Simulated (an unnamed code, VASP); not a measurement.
**SnS: VASP beside the unnamed code**

One calculation is typed for both programs; each brings its own data sets and cutoff. How far apart do they land?

Method: plane waves, with VASP 6.6.1 beside it; single point at PBEsol, in the unnamed code.

**1. Set-up**

Symmetry: Cmcm, No. 63, orthorhombic system. The conventional cell has a = 4.090 Å, b = 11.796 Å, c = 4.090 Å, α = 90.00°, β = 90.00°, γ = 90.00°. Nearest to Sn lie 5 S at 2.57 to 2.91 Å. Nearest to S lie 5 Sn at 2.57 to 2.91 Å. Farther neighbours and most contacts between anions are not listed.

Coordinates:

```cif
data_structure
_symmetry_space_group_name_H-M 'Cmcm'
_symmetry_Int_Tables_number 63
_cell_length_a 4.0904
_cell_length_b 11.7962
_cell_length_c 4.0903
_cell_angle_alpha 90.000
_cell_angle_beta 90.000
_cell_angle_gamma 90.000
_cell_volume 197.37
loop_
_atom_site_label
_atom_site_type_symbol
_atom_site_symmetry_multiplicity
_atom_site_Wyckoff_symbol
_atom_site_fract_x
_atom_site_fract_y
_atom_site_fract_z
_atom_site_occupancy
Sn1 Sn 4 c 0.50000 0.37178 0.25000 1
S1 S 4 c 0.50000 0.15387 0.25000 1
```

**2. The unnamed code: single point, PBEsol**

The unnamed code runs on its default PAW (the set named soft_2) files.

With cell and atoms fixed, the geometry can't cause a difference; cores, projectors, grids and the points listed under the comparison can.

Input file input.yaml:

```yaml
crystal:
  lattice:
    - [2.0452198587, -5.8981204543, 0.0]
    - [2.0452198587, 5.8981204543, 0.0]
    - [0.0, 0.0, 4.09032326]
  atoms:
    - { symbol: Sn, position: [0.12821784, 0.87178216, 0.75] }
    - { symbol: Sn, position: [0.87178216, 0.12821784, 0.25] }
    - { symbol: S, position: [0.3461255, 0.6538745, 0.75] }
    - { symbol: S, position: [0.6538745, 0.3461255, 0.25] }
hamiltonian:
  xc: pbesol
  pseudopotentials: { kind: paw }
kpoints:
  mp_grid: { grid: [6, 6, 6] }
scf:
  occupations: { method: gaussian, width: 0.05 }
  n_extra_bands: 5
output:
  forces: true
  stress: true
  eigenvalues: true
  write_density: true
  write_potential: true
  elf: true
  volumetric_format: npy
```

Run with:

```
dft run input.yaml --threads 2 --pin off --max-ram 4608MiB --backend cpu --events-out ev --progress --plain --runs-dir out
```

Numbers of over 12 decimals in the logs are rounded to 6 here.

Output:

```text
scf.n_extra_bands = 5 over 20 filled bands (N_el = 40.0): the run solves 25 bands
Engine: dft, x86_64-unknown-linux-gnu
Pseudopotentials: kind: paw
Pseudopotential: Sn, paw, valence charge 14, recommended cutoff 420 eV (normal), Sn.paw
Pseudopotential: S, paw, valence charge 6, recommended cutoff 420 eV (normal), S.paw
Functional definition: PBEsol
  exchange = pbesol_x
  correlation = pbesol_c
Crystal: 4 atoms, lattice volume = 98.683 Å³
Basis set: ecut = 420 eV, 1921 PW (Γ), exchange–correlation on 90×90×60 points (8 copies of the dense FFT grid, shifted against one another)
Bands: 25, of which v1, the nominal top of the filled ones, is band 20 counted from 1 (19 counted from 0)
Symmetry: 8 space group operations
Space group: Cmcm (ITA 63), of the structure as read, at distance tolerance 4.6e-5 Å
k-points: 52 of 216
Non-local potential: Sn, projectors of the file, l = 0: 2, l = 1: 2, l = 2: 2, l = 3: 2
Non-local potential: S, projectors of the file, l = 0: 2, l = 1: 2, l = 2: 2
PAW form: soft (Blöchl's): semilocal exchange-correlation on the pseudo side does not see the compensation charge
PAW frozen core: Sn, regenerated for the run's functional, and the local potential with it (the file was generated under x = pbe(κ = 0.804, μ = 0.219515), c = pbe(β = 0.066725))
PAW frozen core: S, regenerated for the run's functional, and the local potential with it (the file was generated under x = pbe(κ = 0.804, μ = 0.219515), c = pbe(β = 0.066725))
PAW one-centre angular grid: Sn, 590 points (default); XC on 64 Gauss nodes
PAW one-centre angular grid: S, 110 points (default); XC on 64 Gauss nodes
Initial density: superposition of atomic densities (neutral atoms: chi_scale 0, normalization atom), corrected by the library's trained network
Initial wavefunctions: pseudopotential atomic-orbital guess
Functional: x = pbesol(κ = 0.804, μ = 0.123457), c = pbesol(β = 0.046)
SCF iter   1: F=—  HF=-13671.218975 eV  |F-HF|=—  |Δ(HF+E_count)|=         —  Δρ=5.12e-3  dr2=4.73e-2  ethr=1.77e-3  ⟨swp⟩=6.8  Hψ=6409  notcnv=0
preconditioner: auto → Resta (q_TF=auto, 2.347 Å⁻¹)  ε∞=3.1  [insulator: Δε(μ)=0.289 eV  Ē_g=16.430 eV  σ=0.050 eV  W_gap=1.00  n_scr=26 (ndim 8)  ℏωp=23.6 eV  f_vac=0.000  D(μ)=0.00/eV (n_scr^D=0)  ε∞_Penn≈3.1]
SCF iter   2: F=—  HF=-13671.204600 eV  |F-HF|=—  |Δ(HF+E_count)|=   1.44e-2  Δρ=1.51e-3  dr2=2.32e-3  ethr=1.18e-4  ⟨swp⟩=2.1  Hψ=2149  notcnv=0  defer=51
SCF iter   3: F=—  HF=-13671.204036 eV  |F-HF|=—  |Δ(HF+E_count)|=   5.64e-4  Δρ=5.53e-4  dr2=2.70e-4  ethr=5.81e-6  ⟨swp⟩=2.6  Hψ=2162  notcnv=0  defer=51
SCF iter   4: F=—  HF=-13671.204057 eV  |F-HF|=—  |Δ(HF+E_count)|=   2.12e-5  Δρ=1.83e-4  dr2=3.12e-5  ethr=6.75e-7  ⟨swp⟩=1.6  Hψ=1554  notcnv=0  defer=51
SCF iter   5: F=—  HF=-13671.204051 eV  |F-HF|=—  |Δ(HF+E_count)|=   5.53e-6  Δρ=2.46e-5  dr2=5.53e-7  ethr=7.81e-8  ⟨swp⟩=2.4  Hψ=2028  notcnv=0  defer=51
SCF iter   6: F=-13671.204052 eV  HF=-13671.204052 eV  |F-HF|=4.00e-10  |Δ(HF+E_count)|=   4.10e-7  Δρ=4.35e-6  dr2=1.98e-8  ethr=2.50e-10  ⟨swp⟩=13.8  Hψ=10245  notcnv=0
SCF 1 converged in 6 iterations: F = -13671.204052 eV  dr2 = 1.98e-8
  greatest PAW one-centre occupation: 0.993 electrons in one spin orbital (limit 2), on the Sn atom at site 1 (counted from 0), in its partial waves of l = 2
SCF converged after 6 iterations
Free energy (F): -13671.204052 eV
Harris-Foulkes:  -13671.204052 eV  (|F-HF|=4.00e-10)
Internal energy: -13671.204052 eV  (E = F + TS)
E sigma→0 (E₀):  -13671.204052 eV
Fermi energy:    8.126186 eV
--- Per-component energies (eV) ---
  E_band       = -214.969911
  E_kinetic    = 582.915295
  E_local      = -2206.649723  (includes V_loc(G=0)·N_el)
  E_nonlocal   = -4.428637
  E_hartree    = 1245.768046
  E_xc         = -951.373685
  E_vxc        = -368.704466  (∫ρ·V_xc dr)
  E_paw        = -9292.613963  (= ΣΔE_a)
  E_vpaw       = -709.638236  (= ΣTr[D̂ρ^β])
  E_aug_tail   = 0.000002  (compensation charges beyond the density's cutoff)
  E_ewald      = -3045.514965
  E_core_change = 0.693578  (= ΣΔE_core)
  E_smearing   = -0.000000  (= −TS)
  E_closure    = -0.000000  (closes the sum)
  Σ components = -13671.204052   (vs F -13671.204052, Δ=0.00e0)
--- Forces (eV/Å), atoms counted from 1 ---
  atom   1  Sn     0.00000000     0.05547433     0.00000000
  atom   2  Sn     0.00000000    -0.05547433     0.00000000
  atom   3  S      0.00000000    -0.10031606     0.00000000
  atom   4  S      0.00000000     0.10031606     0.00000000
  max |Σ_I F_I| component: 0.00e0 eV/Å
--- Stress (GPa, compression-positive) ---
       -2.050379       0.000000       0.000000
        0.000000      -1.261000       0.000000
        0.000000       0.000000      -2.022336
  P = ⅓ Tr σ = -1.7779 GPa (-17.779 kbar)
--- Band table (eV; the first three rows and the last of 52) ---
  k-point 0: bands = [... 16 lower, 4.4931, 5.5900, 5.9526, 7.4215, 11.4368, 12.0189, 12.1463, 12.8970, ... 1 higher]
  k-point 1: bands = [... 16 lower, 4.6997, 5.7453, 6.4052, 7.2178, 11.2035, 11.2267, 11.5382, 12.5031, ... 1 higher]
  k-point 2: bands = [... 16 lower, 5.2587, 6.0378, 6.9934, 7.2140, 9.7825, 10.0381, 10.0482, 11.0357, ... 1 higher]
  k-point 51: bands = [... 16 lower, 5.8414, 5.8414, 6.9194, 6.9194, 9.8048, 9.8048, 10.3224, 10.3224, ... 1 higher]
```

Wall time 3.6 s (2 threads of AMD EPYC 7B13 (Zen 3), shared host); peak memory 0.5 GiB; 6.9 s of CPU time.

The column dr2 measures how far the density is from self-consistency, as an energy; F and HF (Harris–Foulkes) agree once it is small.

The run ends at a pressure of -1.78 GPa, with forces up to 0.10 eV/Å.

**3. VASP: single point, PBEsol**

The same cell, functional, mesh and smearing now go to VASP, with its own data sets and cutoff.

Lines of VASP's logs that name or quote its potential files are left out.

Input file INCAR:

```
SYSTEM = SnS
PREC = Accurate
ENCUT = 400
EDIFF = 1E-05
NELM = 100
ISMEAR = 0
SIGMA = 0.05
LREAL = .FALSE.
ALGO = Normal
GGA = PS
NBANDS = 26
LORBIT = 11
LWAVE = .FALSE.
LCHARG = .FALSE.
KPAR = 4
```

Input file POSCAR:

```
SnS
1.0
    2.0452198587     -5.8981204543      0.0000000000
    2.0452198587      5.8981204543      0.0000000000
    0.0000000000      0.0000000000      4.0903232600
Sn S
2 2
Direct
    0.1282178400      0.8717821600      0.7500000000
    0.8717821600      0.1282178400      0.2500000000
    0.3461255000      0.6538745000      0.7500000000
    0.6538745000      0.3461255000      0.2500000000
```

Input file KPOINTS:

```
Automatic mesh
0
Gamma
6 6 6
0 0 0
```

The projector-augmented-wave data sets are Sn_d and S (PBE family, release 64).

Run with:

```
mpirun -np 4 vasp_std
```

Output:

```text
[banner, memory and clock lines left out]
running    4 mpi-ranks, on    1 nodes
 distrk:  each k-point on    1 cores,    4 groups
 distr:  one band on    1 cores,    1 groups

 POSCAR found type information on POSCAR SnS
 POSCAR found :  2 types and       4 ions
|                                                                             |
|               ----> ADVICE to this user running VASP <----                  |
|                                                                             |
|     You enforced a specific xc type in the INCAR file but a different       |
|     [... a line on the potential file left out ...]
|     I HOPE YOU KNOW WHAT YOU ARE DOING!                                     |
|                                                                             |

 LDA part: xc-table for (Slater+PW92), standard interpolation
 POSCAR, INCAR and KPOINTS ok, starting setup
 FFT: planning ... GRIDC
 FFT: planning ... GRID_SOFT
 FFT: planning ... GRID
 WAVECAR not read
 entering main loop
       N       E                     dE             d eps       ncg     rms          rms(c)
DAV:   1     0.327866067846E+03    0.32787E+03   -0.17349E+04  2738   0.174E+03
DAV:   2     0.248420092308E+02   -0.30302E+03   -0.29702E+03  2808   0.426E+02
DAV:   3    -0.177354688873E+02   -0.42577E+02   -0.41486E+02  3328   0.152E+02
DAV:   4    -0.196549773543E+02   -0.19195E+01   -0.19120E+01  3204   0.342E+01
DAV:   5    -0.197090717477E+02   -0.54094E-01   -0.54059E-01  3596   0.594E+00    0.761E+00
DAV:   6    -0.191165285511E+02    0.59254E+00   -0.16123E+00  3628   0.780E+00    0.501E+00
DAV:   7    -0.191108552168E+02    0.56733E-02   -0.33010E-01  3440   0.278E+00    0.224E+00
DAV:   8    -0.191075194594E+02    0.33358E-02   -0.39231E-02  3774   0.140E+00    0.233E-01
DAV:   9    -0.191068364540E+02    0.68301E-03   -0.64630E-03  3518   0.520E-01    0.955E-02
DAV:  10    -0.191068957125E+02   -0.59258E-04   -0.55337E-04  3020   0.147E-01    0.522E-02
DAV:  11    -0.191069131614E+02   -0.17449E-04   -0.79025E-05  3308   0.597E-02    0.193E-02
DAV:  12    -0.191069114418E+02    0.17196E-05   -0.10884E-05  1568   0.243E-02
   1 F= -.19106911E+02 E0= -.19106911E+02  d E =-.687012E-08
```

Parts of OUTCAR (step 3):

```text
ion  position               nearest neighbor table
   1  0.128  0.872  0.750-   3 2.57   4 2.91   4 2.91   4 2.91   4 2.91   2 3.65   2 3.65
   2  0.872  0.128  0.250-   4 2.57   3 2.91   3 2.91   3 2.91   3 2.91   1 3.65   1 3.65
   3  0.346  0.654  0.750-   1 2.57   2 2.91   2 2.91   2 2.91   2 2.91
   4  0.654  0.346  0.250-   2 2.57   1 2.91   1 2.91   1 2.91   1 2.91

  LATTYP: Found a base centered orthorhombic cell.
 ALAT       =     4.0904397174
 B/A-ratio  =     2.8838564369
 C/A-ratio  =     0.9999715294

 Subroutine GETGRP returns: Found  8 space group operations
 (whereof  4 operations were pure point group operations)

The static configuration has the point symmetry C_2h.
 The point group associated with its full space group is D_2h.

 Found     52 irreducible k-points:

   k-points           NKPTS =     52   k-points in BZ     NKDIM =     52   number of bands    NBANDS=     26

   dimension x,y,z NGX =    42 NGY =   42 NGZ =   28
   dimension x,y,z NGXF=    84 NGYF=   84 NGZF=   56

   ENCUT  =  400.0 eV  29.40 Ry    5.42 a.u.  10.18 10.18  6.67*2*pi/ulx,y,z

   NELECT =      40.0000    total number of electrons

 k-points in reciprocal lattice and weights: Automatic mesh
   0.00000000  0.00000000  0.00000000       0.005
   0.16666667  0.00000000  0.00000000       0.019
   0.33333333 -0.00000000  0.00000000       0.019
   0.50000000  0.00000000  0.00000000       0.009
   0.16666667  0.16666667  0.00000000       0.009
   0.33333333  0.16666667  0.00000000       0.019
   0.50000000  0.16666667  0.00000000       0.019
  -0.33333333  0.16666667  0.00000000       0.019
  -0.16666667  0.16666667  0.00000000       0.009
[...]
-0.33333333  0.33333333  0.50000000       0.009
   0.50000000  0.50000000  0.50000000       0.005

 average (electrostatic) potential at core
       1-100.7092       2-100.7092       3 -85.4367       4 -85.4367

 E-fermi :   6.0988

 k-point     1 :       0.0000    0.0000    0.0000
  band No.  band energies     occupation
    ...
     16       2.2203      2.00000
     17       2.4614      2.00000
     18       3.5603      2.00000
     19       3.9225      2.00000
     20       5.3957      2.00000
     21       9.4202      0.00000
     22       9.9949      0.00000
     23      10.1256      0.00000
     24      10.8771      0.00000
     25      10.9685      0.00000
    ...

 k-point     2 :       0.1667    0.0000    0.0000
  band No.  band energies     occupation
    ...
     16       2.4508      2.00000
     17       2.8686      2.00000
     18       4.0237      2.00000
     19       4.3959      2.00000
     20       5.3230      2.00000
     21       8.3418      0.00000
     22       9.6737      0.00000
     23       9.8440      0.00000
     24      10.3166      0.00000
     25      10.3795      0.00000
    ...

 k-point     3 :       0.3333   -0.0000    0.0000
  band No.  band energies     occupation
    ...
     16       3.0802      2.00000
     17       3.4737      2.00000
     18       4.1646      2.00000
     19       5.0339      2.00000
     20       5.4718      2.00000
     21       7.1466      0.00000
     22       8.1614      0.00000
     23       8.6417      0.00000
     24       9.1252      0.00000
     25       9.6527      0.00000
    ...

  Total       -1.2271999     -0.7815915     -1.2187117      0.0000000     -0.0000000      0.0000000
  in kB      -19.9243707    -12.6896352    -19.7865606      0.0000000     -0.0000000      0.0000000
  external PRESSURE =     -17.4668555 kB  Pullay stress =       0.0000000 kB

  energy-cutoff  :      400.00
  volume of cell :       98.68
      direct lattice vectors                 reciprocal lattice vectors
     2.045219859 -5.898120454  0.000000000     0.244472494 -0.084772769  0.000000000
     2.045219859  5.898120454  0.000000000     0.244472494  0.084772769  0.000000000
     0.000000000  0.000000000  4.090323260     0.000000000  0.000000000  0.244479455

 POSITION                                       TOTAL-FORCE (eV/Angst)
 -----------------------------------------------------------------------------------
      2.04522      4.38563      3.06774         0.000000      0.059268      0.000000
      2.04522     -4.38563      1.02258         0.000000     -0.059268      0.000000
      2.04522      1.81514      3.06774         0.000000     -0.103366      0.000000
      2.04522     -1.81514      1.02258         0.000000      0.103366     -0.000000
 -----------------------------------------------------------------------------------
    total drift:                                0.000000     -0.000000      0.000000

  FREE ENERGIE OF THE ION-ELECTRON SYSTEM (eV)
  ---------------------------------------------------
  free  energy   TOTEN  =       -19.1069114418 eV

  energy  without entropy=      -19.1069114350  energy(sigma->0) =      -19.10691144

 total charge
# of ion       s       p       d       tot
------------------------------------------
    1        1.351   0.706  10.006  12.064
    2        1.351   0.706  10.006  12.064
    3        1.349   2.311   0.000   3.660
    4        1.349   2.311   0.000   3.660
--------------------------------------------------
tot          5.400   6.033  20.012  31.446

[... 3 further parts left out ...]
```

The run ends at a pressure of -1.75 GPa, with forces up to 0.10 eV/Å.

**4. Comparison**

Known differences besides the potentials themselves: the cutoff is 420 eV in the unnamed code and 400 eV in VASP; the unnamed code makes its cores anew for this functional, VASP keeps those of its PBE data sets; VASP leaves aspherical gradient terms in its spheres out (LASPH is not set), the unnamed code keeps them. Total energies have different zeros and are not compared.

The two programs side by side:

```csv
quantity,unnamed code,VASP,difference
pressure (GPa),-1.78,-1.75,-0.03
gap on the k mesh (eV),0.342,0.330,+0.012
```

Forces (eV/Å; atoms numbered as in POSCAR):

```csv
atom,"unnamed code x, y, z","VASP x, y, z"
Sn1,"0.000, 0.055, 0.000","0.000, 0.059, 0.000"
Sn2,"0.000, -0.055, 0.000","0.000, -0.059, 0.000"
S3,"0.000, -0.100, 0.000","0.000, -0.103, 0.000"
S4,"0.000, 0.100, 0.000","0.000, 0.103, 0.000"
```

The forces differ by 2.0 meV/Å r.m.s., which is 4.1 % of the r.m.s. force of 0.05 eV/Å (both taken over all components). A gap on the mesh is an upper bound, since the band edges may lie between its points. The unnamed code's pressure holds a Pulay correction of 0.03 GPa; VASP's holds none.

**5. Other set-ups**

Further runs change the set-up of one program: the unnamed code's method, potentials or start, or VASP's data sets, cutoff or form of LDA. The table gives the unnamed code less VASP for each quantity, since a change that brings one quantity closer may part another.

```csv
run,r.m.s. force difference (meV/Å),pressure (GPa),gap on the k mesh (eV)
as above,2.0,-0.031,0.012
The unnamed code's all-electron LAPW method,3.1,-0.031,0.013
```

The further unnamed-code run took 22 s on 2 threads of AMD EPYC 7B13 (Zen 3), shared host.

**6. Summary of results**

| Quantity | Value |
| --- | --- |
| r.m.s. force difference (single point, PBEsol) | 2.0 meV/Å |

In words: The r.m.s. force difference is 2.0 meV/Å (single point, PBEsol), within the 12 meV/Å picked in this series as the mark of a large difference. Single point, PBEsol, the unnamed code's all-electron LAPW method: r.m.s. force difference goes from 2.0 to 3.1 meV/Å. Such differences can come from data sets, numerical settings and the points named under the comparisons, not from the functional's error against experiment.

[Lines on the potential files, build, host, timing and source positions are cut from VASP's logs without a mark.]

[Logs are printed without paths, hosts, clocks, repeated set-up lines and the standing remarks that a program may print on its own settings, such as how far it seeks lower states.]

[Hosts, paths, dates, database ids (printed as entryN), source tags and the programs' standing remarks are cut or masked in the printed files.]
